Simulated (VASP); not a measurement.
# YbSi2 (P6/mmm) in VASP: notebook, part 2 of 2

VASP 6.6.1. The steps go on from the part before.

### Step 3. Single point, r2SCAN

POSCAR reads:

```
YbSi2
1.0
    3.7710000000      0.0000000000      0.0000000000
   -1.8855000000      3.2657818000      0.0000000000
    0.0000000000      0.0000000000      4.0980000000
Yb Si
1 2
Direct
    0.0000000000      0.0000000000      0.0000000000
    0.3333333338      0.6666666677      0.5000000000
    0.6666666662      0.3333333323      0.5000000000
```

INCAR.step1 reads:

```
  PREC = Accurate
  ENCUT = 520
  ISMEAR = -1
  SIGMA = 0.1
  LREAL = F
  LASPH = T
  NELM = 60
  NBANDS = 23
  GGA = PE
  ALGO = Normal
  EDIFF = 1E-4
  LWAVE = T
  LCHARG = F
```

INCAR.step2 reads:

```
  PREC = Accurate
  ENCUT = 520
  EDIFF = 1E-6
  ISMEAR = -1
  SIGMA = 0.1
  LREAL = F
  LASPH = T
  NELM = 60
  ALGO = Normal
  ISIF = 2
  LWAVE = F
  LCHARG = F
  METAGGA = R2SCAN
  LMIXTAU = T
  NBANDS = 23
  ISTART = 1
```

KPOINTS reads:

```
Automatic mesh
0
Gamma
  3 3 3
```

Potentials or basis: VASP PAW PBE potentials, release 64 (Yb, Si).

Command:

```
$ cat potpaw_PBE.64/Yb/POTCAR potpaw_PBE.64/Si/POTCAR > POTCAR
$ cp INCAR.step1 INCAR
$ mpirun -np 1 vasp_std > vasp.out
$ cp INCAR.step2 INCAR
$ mpirun -np 1 vasp_std > vasp.out
```

OUTCAR:

```text
PREC = Accurate
   ENCUT = 520
   EDIFF = 1E-6
   ISMEAR = -1
   LREAL = F
   LASPH = T
   NELM = 60
   ISIF = 2
   METAGGA = R2SCAN
   ISTART = 1

 ion  position               nearest neighbor table
   1  0.000  0.000  0.000-   2 2.99   3 2.99   2 2.99   3 2.99   3 2.99   3 2.99   2 2.99   2 2.99
                             3 2.99   3 2.99   2 2.99   2 2.99
   2  0.333  0.667  0.500-   3 2.18   3 2.18   3 2.18   1 2.99   1 2.99   1 2.99   1 2.99   1 2.99
                             1 2.99
   3  0.667  0.333  0.500-   2 2.18   2 2.18   2 2.18   1 2.99   1 2.99   1 2.99   1 2.99   1 2.99
                             1 2.99

  LATTYP: Found a hexagonal cell.
 ALAT       =     3.7710000000
 C/A-ratio  =     1.0867143994

  Lattice vectors:

 A1 = (   3.7710000000,   0.0000000000,   0.0000000000)
 A2 = (  -1.8855000000,   3.2657818000,   0.0000000000)
 A3 = (   0.0000000000,   0.0000000000,   4.0980000000)

Analysis of symmetry for initial positions (statically):
=====================================================================
 Subroutine PRICEL returns:
 Original cell was already a primitive cell.

 Routine SETGRP: Setting up the symmetry group for a
 hexagonal supercell.

 Subroutine GETGRP returns: Found 24 space group operations
 (whereof 24 operations were pure point group operations)
 out of a pool of 24 trial point group operations.

The static configuration has the point symmetry D_6h.

Analysis of symmetry for dynamics (positions and initial velocities):
=====================================================================
 Subroutine PRICEL returns:
 Original cell was already a primitive cell.

 Routine SETGRP: Setting up the symmetry group for a
 hexagonal supercell.

 Subroutine GETGRP returns: Found 24 space group operations
[... 98 lines left out ...]
   NUPDOWN=      -1.0000    fix difference up-down
   EMIN   =  10.00;   EMAX   =-10.00  energy-range for DOS
   EFERMI =   0.00;   METHOD = LEGACY
   ISMEAR =    -1;   SIGMA  =   0.10  broadening in eV -4-tet -1-fermi 0-gaus
   EFERMI_NEDOS =   21; number of points for ismear=-14 and -15
   IALGO  =     38    algorithm
   IMIX   =      4    mixing-type and parameters
     AMIX     =   0.40;   BMIX     =  1.00
     AMIX_MAG =   1.60;   BMIX_MAG =  1.00
  volume/ion in A,a.u.               =      16.82       113.52
  Fermi-wavevector in a.u.,A,eV,Ry     =   1.406435  2.657776 26.913125  1.978059
  Thomas-Fermi vector in A             =   2.528795
   LORBIT       =      0    0 simple, 1 ext, 2 COOP (PROOUT), +10 PAW based schemes
   METAGGA = R2SCAN    functional components
   LHFCALC =     F    Hartree Fock is set to
   AEXX    =    0.0000 exact exchange contribution
   IVDW    =     0    specifies the selected vdW correction
   LEPSILON=     F    determine dielectric tensor
   LRPA    =     F    only Hartree local field effects (RPA)
 non-spin polarized calculation
  energy-cutoff  :      520.00
  volume of cell :       50.47
 maximum number of plane-waves:      1365
 NGX is ok and might be reduce to    28
   NGX = 13   NGY = 13   NGZ = 15

 number of electron      31.9999986 magnetization

 Free energy of the ion-electron system (eV)
  ---------------------------------------------------
  ext. energy  EPLUGINS =         0.00000000
  ---------------------------------------------------
  free energy    TOTEN  =       -54.54078096 eV

  energy without entropy =      -54.49019207  energy(sigma->0) =      -54.51548651

 E-fermi :   7.2420     XC(G=0): -12.0890

 val. band max:        6.6620289586   @ k =   0.3333   0.0000   0.3333
 cond. band min:       7.3214792668   @ k =   0.0000   0.0000   0.3333
 fundamental gap:      0.6594503082
 Fermi energy:         7.2420379483

 k-point     1 :       0.0000    0.0000    0.0000
  band No.  band energies     occupation
      1     -45.9614      2.00000
      2     -17.7616      2.00000
      3     -17.5082      2.00000
      4     -17.5080      2.00000
      5      -6.6030      2.00000
      6       3.7609      2.00000
[... 145 lines left out ...]
     22      12.5381      0.00000
     23      14.3256      0.00000

------------------------ aborting loop because EDIFF is reached ----------------------------------------

  FORCE on cell =-STRESS in cart. coord.  units (eV):
  Direction    XX          YY          ZZ          XY          YZ          ZX
  --------------------------------------------------------------------------------------
  -------------------------------------------------------------------------------------
  Total        6.8158078      6.8158078     -0.5585622      0.0000000      0.0000000      0.0000000
  in kB      216.3775837    216.3775840    -17.7323569      0.0000000      0.0000000      0.0000000
  external PRESSURE =     138.3409369 kB  Pullay stress =       0.0000000 kB

 VOLUME and BASIS-vectors are now :
 -----------------------------------------------------------------------------
  energy-cutoff  :      520.00
  volume of cell :       50.47
      direct lattice vectors                 reciprocal lattice vectors
     3.771000000  0.000000000  0.000000000     0.265181649  0.153102697  0.000000000
    -1.885500000  3.265781800  0.000000000     0.000000000  0.306205393  0.000000000
     0.000000000  0.000000000  4.098000000     0.000000000  0.000000000  0.244021474

 POSITION                                       TOTAL-FORCE (eV/Angst)
 -----------------------------------------------------------------------------------
      0.00000      0.00000      0.00000        -0.000000      0.000000      0.000000
     -0.00000      2.17719      2.04900        -0.000000      0.000000      0.000000
      1.88550      1.08859      2.04900         0.000000      0.000000      0.000000
 -----------------------------------------------------------------------------------
    total drift:                               -0.000000     -0.000000     -0.000000

  FREE ENERGIE OF THE ION-ELECTRON SYSTEM (eV)
  ---------------------------------------------------
  free  energy   TOTEN  =       -54.5407809567 eV

  energy  without entropy=      -54.4901920650  energy(sigma->0) =      -54.51548651
```

Wall time 60 s (1 thread of Intel Xeon Platinum 8259CL at 2.50GHz (Skylake/Cascade Lake), shared host); peak memory 0.17 GiB.

What came out:

```
Free energy            : -54.5408 eV
Pressure               : 13.8 GPa
Band gap on the k mesh : zero (filled and empty bands touch)
```

Caveat: the k points lie up to 0.64 Å⁻¹ apart; the PAW data sets were made with another functional, which shifts forces and pressure a little; spin-orbit coupling is left out, which moves the levels of the heavy elements.

The gap in the log of VASP goes by the Fermi energy; the results here count the filled bands.